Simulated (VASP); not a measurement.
# Shielding tensors and field gradients of PNF2, part 2 of 5

Wanted: the shieldings and field gradients at the nuclei of PNF2. The cell has space group Cmc2_1. The start is a cell from a database of measured crystal structures.

VASP 6.6.1, plane waves and PAW; the level of theory is named at each step.

So far. Step 2 (Ground state): The cell has a gap of 5.99 eV on this mesh and a pressure of +23.5 GPa, which holds the misfit of the given cell and coordinates with this functional, and any error of cutoff, mesh and data sets. Forces of up to 5.0 eV/Å remain in these settings, which points to faulty coordinates in the entry.

## 3. Shielding tensors

This step: chemical shifts by linear response (GIPAW), LDA; plane waves and PAW (P, F, N) (VASP 6.6.1).

LCHIMAG computes the induced currents by linear response. It needs tightly converged orbitals and a cutoff well above the default; LEFG adds the field gradients at no cost.

INCAR reads:

```
SYSTEM = PNF2
PREC = Accurate
ENCUT = 560
EDIFF = 1E-09
NELM = 100
ISMEAR = 0
SIGMA = 0.01
LREAL = .FALSE.
ALGO = Normal
GGA = CA
NBANDS = 32
LWAVE = .FALSE.
LCHARG = .FALSE.
KPAR = 4
LCHIMAG = .TRUE.
LEFG = .TRUE.
DQ = 0.001
ICHIBARE = 1
LNMR_SYM_RED = .TRUE.
```

POSCAR reads:

```
PNF2
1.0
    4.3450000000     -2.6900000000      0.0000000000
    4.3450000000      2.6900000000      0.0000000000
    0.0000000000      0.0000000000      4.8600000000
P F N
2 4 2
Direct
    0.8710000000      0.1290000000      0.5000000000
    0.1290000000      0.8710000000      0.0000000000
    0.8260000000      0.4240000000      0.4320000000
    0.1740000000      0.5760000000      0.9320000000
    0.5760000000      0.1740000000      0.4320000000
    0.4240000000      0.8260000000      0.9320000000
    0.0850000000      0.9150000000      0.2970000000
    0.9150000000      0.0850000000      0.7970000000
```

KPOINTS reads:

```
Automatic mesh
0
Gamma
6 6 4
0 0 0
```

Potentials, in the order of the species: P, F and N (LDA family, release 64).

The run is started by

```bash
$ mpirun -np 4 vasp_std
```

What it wrote:

```text
[banner, memory and clock lines left out]
running    4 mpi-ranks, on    1 nodes
 distrk:  each k-point on    1 cores,    4 groups
 distr:  one band on    1 cores,    1 groups

 POSCAR found type information on POSCAR P F N
 POSCAR found :  3 types and       8 ions
 LDA part: xc-table for (Slater(with rela. corr.)+CA(PZ))
 , standard interpolation
 POSCAR, INCAR and KPOINTS ok, starting setup
 FFT: planning ... GRIDC
 FFT: planning ... GRID_SOFT
 FFT: planning ... GRID
 WAVECAR not read
 entering main loop
       N       E                     dE             d eps       ncg     rms          rms(c)
DAV:   1     0.340214320289E+03    0.34021E+03   -0.27251E+04  2496   0.148E+03
DAV:   2    -0.406459129889E+02   -0.38086E+03   -0.37175E+03  3312   0.343E+02
DAV:   3    -0.604351400036E+02   -0.19789E+02   -0.19720E+02  3112   0.835E+01
DAV:   4    -0.606487743557E+02   -0.21363E+00   -0.21350E+00  3056   0.968E+00
DAV:   5    -0.606521452049E+02   -0.33708E-02   -0.33702E-02  3112   0.118E+00    0.368E+01
DAV:   6    -0.529348731812E+02    0.77173E+01   -0.22623E+01  2816   0.274E+01    0.196E+01
DAV:   7    -0.527572346447E+02    0.17764E+00   -0.24810E+00  3120   0.820E+00    0.524E+00
DAV:   8    -0.526902371629E+02    0.66997E-01   -0.23002E-01  2896   0.245E+00    0.239E+00
DAV:   9    -0.526798592897E+02    0.10378E-01   -0.22431E-02  3120   0.102E+00    0.280E-01
DAV:  10    -0.526800817508E+02   -0.22246E-03   -0.41969E-03  2960   0.375E-01    0.150E-01
DAV:  11    -0.526800835984E+02   -0.18476E-05   -0.79939E-04  3072   0.199E-01    0.666E-02
DAV:  12    -0.526800871453E+02   -0.35469E-05   -0.12522E-04  3080   0.713E-02    0.197E-02
DAV:  13    -0.526800839651E+02    0.31802E-05   -0.42242E-05  3056   0.417E-02    0.116E-02
DAV:  14    -0.526800841041E+02   -0.13897E-06   -0.38332E-06  3104   0.123E-02    0.292E-03
DAV:  15    -0.526800841880E+02   -0.83888E-07   -0.15916E-07  3064   0.238E-03    0.111E-03
DAV:  16    -0.526800842053E+02   -0.17311E-07   -0.14783E-08  3072   0.687E-04    0.468E-04
DAV:  17    -0.526800842053E+02   -0.18190E-11   -0.10907E-09  2112   0.207E-04
ion   1
     0.0000000     0.0000000    -0.1488973     4.2342064     0.0000000    -2.1624748
     0.0000365     0.0000000    -0.1488973     4.2342064     0.0000000    -2.1624748
     0.0000503     0.0000000    -0.1488973     4.2342064     0.0000000    -2.1624748
     0.0000692     0.0000000    -0.1488973     4.2342064     0.0000000    -2.1624748
     0.0000953     0.0000000    -0.1488973     4.2342064     0.0000000    -2.1624748

     0.0000000     0.0000000    12.8585360    67.7148160     0.0000000   -24.7314852
     0.0000365     0.0000000    12.8585046    67.7146638     0.0000000   -24.7314315
     0.0000503     0.0000000    12.8584854    67.7145704     0.0000000   -24.7313986
     0.0000692     0.0000000    12.8584534    67.7144149     0.0000000   -24.7313437
     0.0000953     0.0000000    12.8584005    67.7141578     0.0000000   -24.7312531

ion   2
     0.0000000     0.0000000     0.1488973     4.2342064     0.0000000    -2.1624748
     0.0000365     0.0000000     0.1488973     4.2342064     0.0000000    -2.1624748
     0.0000503     0.0000000     0.1488973     4.2342064     0.0000000    -2.1624748
     0.0000692     0.0000000     0.1488973     4.2342064     0.0000000    -2.1624748
     0.0000953     0.0000000     0.1488973     4.2342064     0.0000000    -2.1624748

     0.0000000     0.0000000   -12.8585360    67.7148160     0.0000000   -24.7314852
     0.0000365     0.0000000   -12.8585046    67.7146638     0.0000000   -24.7314315
     0.0000503     0.0000000   -12.8584854    67.7145704     0.0000000   -24.7313986
     0.0000692     0.0000000   -12.8584534    67.7144149     0.0000000   -24.7313437
     0.0000953     0.0000000   -12.8584005    67.7141578     0.0000000   -24.7312531

ion   3
     0.0000000   -15.1915439     5.2369428     8.1948633     5.2447716    -0.4111293
     0.0000310   -15.1915438     5.2369427     8.1948632     5.2447715    -0.4111293
     0.0000427   -15.1915436     5.2369427     8.1948631     5.2447715    -0.4111293
     0.0000588   -15.1915433     5.2369426     8.1948629     5.2447714    -0.4111293
     0.0000810   -15.1915428     5.2369424     8.1948626     5.2447712    -0.4111292

     0.0000000   -75.3905683    25.2922043    40.4714874    26.3368445    -4.5647960
     0.0000310   -75.3905376    25.2921941    40.4714710    26.3368337    -4.5647938
     0.0000427   -75.3905174    25.2921873    40.4714601    26.3368266    -4.5647924
     0.0000588   -75.3904830    25.2921759    40.4714417    26.3368146    -4.5647901
     0.0000810   -75.3904254    25.2921567    40.4714108    26.3367944    -4.5647861

ion   4
     0.0000000   -15.1915439    -5.2369428     8.1948633    -5.2447716    -0.4111293
     0.0000310   -15.1915438    -5.2369427     8.1948632    -5.2447715    -0.4111293
     0.0000427   -15.1915436    -5.2369427     8.1948631    -5.2447715    -0.4111293
     0.0000588   -15.1915433    -5.2369426     8.1948629    -5.2447714    -0.4111293
     0.0000810   -15.1915428    -5.2369424     8.1948626    -5.2447712    -0.4111292

     0.0000000   -75.3905683   -25.2922043    40.4714874   -26.3368445    -4.5647960
     0.0000310   -75.3905376   -25.2921941    40.4714710   -26.3368337    -4.5647938
     0.0000427   -75.3905174   -25.2921873    40.4714601   -26.3368266    -4.5647924
     0.0000588   -75.3904830   -25.2921759    40.4714417   -26.3368146    -4.5647901
     0.0000810   -75.3904254   -25.2921567    40.4714108   -26.3367944    -4.5647861

ion   5
     0.0000000    15.1915439     5.2369428     8.1948633    -5.2447716    -0.4111293
     0.0000310    15.1915438     5.2369427     8.1948632    -5.2447715    -0.4111293
     0.0000427    15.1915436     5.2369427     8.1948631    -5.2447715    -0.4111293
     0.0000588    15.1915433     5.2369426     8.1948629    -5.2447714    -0.4111293
     0.0000810    15.1915428     5.2369424     8.1948626    -5.2447712    -0.4111292

     0.0000000    75.3905683    25.2922043    40.4714874   -26.3368445    -4.5647960
     0.0000310    75.3905376    25.2921941    40.4714710   -26.3368337    -4.5647938
     0.0000427    75.3905174    25.2921873    40.4714601   -26.3368266    -4.5647924
     0.0000588    75.3904830    25.2921759    40.4714417   -26.3368146    -4.5647901
     0.0000810    75.3904254    25.2921567    40.4714108   -26.3367944    -4.5647861

ion   6
     0.0000000    15.1915439    -5.2369428     8.1948633     5.2447716    -0.4111293
     0.0000310    15.1915438    -5.2369427     8.1948632     5.2447715    -0.4111293
     0.0000427    15.1915436    -5.2369427     8.1948631     5.2447715    -0.4111293
[...]
RMM:   3    -0.157922297948E+03   -0.20934E+00   -0.22147E-01  4626   0.180E+00
RMM:   4    -0.157930482119E+03   -0.81842E-02   -0.16984E-02  4647   0.408E-01
RMM:   5    -0.157931259417E+03   -0.77730E-03   -0.11474E-03  4665   0.980E-02
RMM:   6    -0.157931312328E+03   -0.52910E-04   -0.11727E-04  4626   0.260E-02
RMM:   7    -0.157931318002E+03   -0.56738E-05   -0.84780E-06  4364   0.697E-03
RMM:   8    -0.157931318451E+03   -0.44946E-06   -0.10202E-06  4000   0.202E-03
RMM:   9    -0.157931318505E+03   -0.53576E-07   -0.83095E-08  3293   0.595E-04
RMM:  10    -0.157931318510E+03   -0.49938E-08   -0.12464E-08  2642   0.204E-04
RMM:  11    -0.157931318510E+03   -0.51475E-09   -0.72787E-10  2233   0.876E-05
BDIR= 3  IDIR= 1  IQ=  0
DAV:   1    -0.938932652558E+03   -0.93893E+03   -0.50787E-10  2048   0.129E-04
DAV:   2    -0.938932652558E+03    0.12835E-09   -0.75767E-11  1968   0.472E-05
       N       E                     dE             d eps       ncg     rms
RMM:   1    -0.154394244934E+03   -0.15439E+03   -0.19533E+02  4081   0.647E+01
RMM:   2    -0.157712856946E+03   -0.33186E+01   -0.62897E+00  4568   0.105E+01
RMM:   3    -0.157922060421E+03   -0.20920E+00   -0.22121E-01  4625   0.180E+00
RMM:   4    -0.157930231947E+03   -0.81715E-02   -0.16965E-02  4643   0.408E-01
RMM:   5    -0.157931008231E+03   -0.77628E-03   -0.11454E-03  4646   0.980E-02
RMM:   6    -0.157931061032E+03   -0.52801E-04   -0.11705E-04  4598   0.260E-02
RMM:   7    -0.157931066694E+03   -0.56623E-05   -0.84582E-06  4332   0.696E-03
RMM:   8    -0.157931067142E+03   -0.44793E-06   -0.10165E-06  3968   0.202E-03
RMM:   9    -0.157931067196E+03   -0.53398E-07   -0.82813E-08  3263   0.594E-04
RMM:  10    -0.157931067201E+03   -0.49734E-08   -0.12410E-08  2598   0.203E-04
RMM:  11    -0.157931067201E+03   -0.51244E-09   -0.72497E-10  2197   0.877E-05
BDIR= 3  IDIR= 1  IQ=  1
DAV:   1    -0.938934327081E+03   -0.93893E+03   -0.48821E-02  2800   0.116E+00
DAV:   2    -0.938934546663E+03   -0.21958E-03   -0.21958E-03  3032   0.273E-01
DAV:   3    -0.938934549070E+03   -0.24077E-05   -0.24078E-05  3008   0.266E-02
DAV:   4    -0.938934549125E+03   -0.54560E-07   -0.54523E-07  3040   0.404E-03
DAV:   5    -0.938934549127E+03   -0.17174E-08   -0.16814E-08  2864   0.604E-04
DAV:   6    -0.938934549127E+03   -0.13188E-10   -0.51934E-10  2232   0.116E-04
       N       E                     dE             d eps       ncg     rms
RMM:   1    -0.154394078459E+03   -0.15439E+03   -0.19533E+02  4080   0.647E+01
RMM:   2    -0.157711844644E+03   -0.33178E+01   -0.62870E+00  4565   0.105E+01
RMM:   3    -0.157920912085E+03   -0.20907E+00   -0.22096E-01  4627   0.180E+00
RMM:   4    -0.157929071051E+03   -0.81590E-02   -0.16945E-02  4645   0.408E-01
RMM:   5    -0.157929846336E+03   -0.77529E-03   -0.11435E-03  4665   0.979E-02
RMM:   6    -0.157929899032E+03   -0.52695E-04   -0.11684E-04  4627   0.259E-02
RMM:   7    -0.157929904683E+03   -0.56515E-05   -0.84399E-06  4364   0.696E-03
RMM:   8    -0.157929905128E+03   -0.44539E-06   -0.10018E-06  4000   0.201E-03
RMM:   9    -0.157929905183E+03   -0.54146E-07   -0.85075E-08  3290   0.598E-04
RMM:  10    -0.157929905188E+03   -0.51600E-08   -0.12966E-08  2633   0.205E-04
RMM:  11    -0.157929905188E+03   -0.51958E-09   -0.72332E-10  2237   0.878E-05
BDIR= 3  IDIR= 2  IQ= -1
DAV:   1    -0.938931614262E+03   -0.93893E+03   -0.45070E-02  2968   0.116E+00
DAV:   2    -0.938931851517E+03   -0.23726E-03   -0.23726E-03  3056   0.285E-01
DAV:   3    -0.938931854277E+03   -0.27605E-05   -0.27606E-05  3096   0.284E-02
DAV:   4    -0.938931854339E+03   -0.61844E-07   -0.61801E-07  3048   0.414E-03
DAV:   5    -0.938931854341E+03   -0.21735E-08   -0.21806E-08  3016   0.642E-04
DAV:   6    -0.938931854342E+03   -0.14063E-09   -0.63556E-10  2264   0.112E-04
       N       E                     dE             d eps       ncg     rms
RMM:   1    -0.154936492505E+03   -0.15494E+03   -0.17731E+02  4059   0.635E+01
RMM:   2    -0.157633327333E+03   -0.26968E+01   -0.57080E+00  4610   0.103E+01
RMM:   3    -0.157811189960E+03   -0.17786E+00   -0.18419E-01  4641   0.168E+00
RMM:   4    -0.157818385157E+03   -0.71952E-02   -0.14802E-02  4660   0.376E-01
RMM:   5    -0.157819065905E+03   -0.68075E-03   -0.10192E-03  4659   0.917E-02
RMM:   6    -0.157819115854E+03   -0.49949E-04   -0.10970E-04  4669   0.248E-02
RMM:   7    -0.157819121281E+03   -0.54266E-05   -0.81555E-06  4383   0.666E-03
RMM:   8    -0.157819121726E+03   -0.44549E-06   -0.10520E-06  3916   0.197E-03
RMM:   9    -0.157819121777E+03   -0.50421E-07   -0.74542E-08  3228   0.553E-04
RMM:  10    -0.157819121781E+03   -0.41592E-08   -0.99736E-09  2607   0.191E-04
RMM:  11    -0.157819121781E+03   -0.49587E-09   -0.74641E-10  2198   0.841E-05
BDIR= 3  IDIR= 2  IQ=  0
DAV:   1    -0.938932652558E+03   -0.93893E+03   -0.50820E-10  2048   0.129E-04
DAV:   2    -0.938932652558E+03   -0.87539E-10   -0.71574E-11  1968   0.472E-05
       N       E                     dE             d eps       ncg     rms
RMM:   1    -0.154934527854E+03   -0.15493E+03   -0.17731E+02  4060   0.635E+01
RMM:   2    -0.157630411184E+03   -0.26959E+01   -0.57059E+00  4610   0.103E+01
RMM:   3    -0.157808233660E+03   -0.17782E+00   -0.18418E-01  4638   0.168E+00
RMM:   4    -0.157815433237E+03   -0.71996E-02   -0.14832E-02  4653   0.376E-01
RMM:   5    -0.157816112734E+03   -0.67950E-03   -0.10175E-03  4646   0.915E-02
RMM:   6    -0.157816162494E+03   -0.49759E-04   -0.10882E-04  4654   0.247E-02
RMM:   7    -0.157816167916E+03   -0.54224E-05   -0.81589E-06  4358   0.666E-03
RMM:   8    -0.157816168362E+03   -0.44576E-06   -0.10537E-06  3897   0.197E-03
RMM:   9    -0.157816168412E+03   -0.50406E-07   -0.74414E-08  3199   0.552E-04
RMM:  10    -0.157816168416E+03   -0.41470E-08   -0.99496E-09  2580   0.190E-04
RMM:  11    -0.157816168417E+03   -0.49417E-09   -0.74012E-10  2179   0.842E-05
BDIR= 3  IDIR= 2  IQ=  1
DAV:   1    -0.938933211477E+03   -0.93893E+03   -0.45070E-02  2944   0.116E+00
DAV:   2    -0.938933448802E+03   -0.23733E-03   -0.23733E-03  3048   0.285E-01
DAV:   3    -0.938933451567E+03   -0.27641E-05   -0.27641E-05  3088   0.284E-02
DAV:   4    -0.938933451627E+03   -0.60252E-07   -0.60213E-07  3024   0.409E-03
DAV:   5    -0.938933451629E+03   -0.20120E-08   -0.21028E-08  2984   0.633E-04
DAV:   6    -0.938933451629E+03   -0.13893E-09   -0.57797E-10  2264   0.108E-04
       N       E                     dE             d eps       ncg     rms
RMM:   1    -0.154931682160E+03   -0.15493E+03   -0.17730E+02  4060   0.635E+01
RMM:   2    -0.157626617517E+03   -0.26949E+01   -0.57039E+00  4610   0.103E+01
RMM:   3    -0.157804401337E+03   -0.17778E+00   -0.18417E-01  4643   0.168E+00
RMM:   4    -0.157811604683E+03   -0.72033E-02   -0.14853E-02  4662   0.376E-01
RMM:   5    -0.157812283583E+03   -0.67890E-03   -0.10136E-03  4662   0.915E-02
RMM:   6    -0.157812333566E+03   -0.49984E-04   -0.10961E-04  4674   0.247E-02
RMM:   7    -0.157812339007E+03   -0.54404E-05   -0.81636E-06  4376   0.666E-03
RMM:   8    -0.157812339453E+03   -0.44641E-06   -0.10563E-06  3921   0.197E-03
RMM:   9    -0.157812339504E+03   -0.50448E-07   -0.74388E-08  3222   0.552E-04
RMM:  10    -0.157812339508E+03   -0.41439E-08   -0.99601E-09  2604   0.191E-04
RMM:  11    -0.157812339508E+03   -0.49218E-09   -0.73295E-10  2194   0.843E-05
       N       E                     dE             d eps       ncg     rms
RLQ:   1    -0.225143151931E+01   -0.22514E+01   -0.35583E+00  4032   0.672E+00
RLQ:   2    -0.229179755767E+01   -0.40366E-01   -0.62069E-02  4567   0.101E+00
RLQ:   3    -0.229358446174E+01   -0.17869E-02   -0.24682E-03  4635   0.167E-01
RLQ:   4    -0.229367008897E+01   -0.85627E-04   -0.13762E-04  4635   0.369E-02
RLQ:   5    -0.229367633124E+01   -0.62423E-05   -0.12688E-05  4664   0.904E-03
RLQ:   6    -0.229367685897E+01   -0.52773E-06   -0.87124E-07  4130   0.235E-03
RLQ:   7    -0.229367690608E+01   -0.47108E-07   -0.10583E-07  3635   0.661E-04
RLQ:   8    -0.229367691064E+01   -0.45583E-08   -0.73465E-09  2833   0.199E-04
RLQ:   9    -0.229367691106E+01   -0.42278E-09   -0.96379E-10  2221   0.852E-05
```

It took 9.5 min on 4 MPI ranks of Intel Xeon 6975P-C (Granite Rapids), shared host; peak memory 3.2 GiB; 38 min of CPU time.

(Part 2 of 5 ends here.)

[Lines on the potential files, build, host, timing and source positions are cut from VASP's logs without a mark.]

[Logs are printed without paths, hosts, clocks, repeated set-up lines and the standing remarks that a program may print on its own settings, such as how far it seeks lower states.]

[Hosts, paths, dates, database ids (printed as entryN), source tags and the programs' standing remarks are cut or masked in the printed files.]
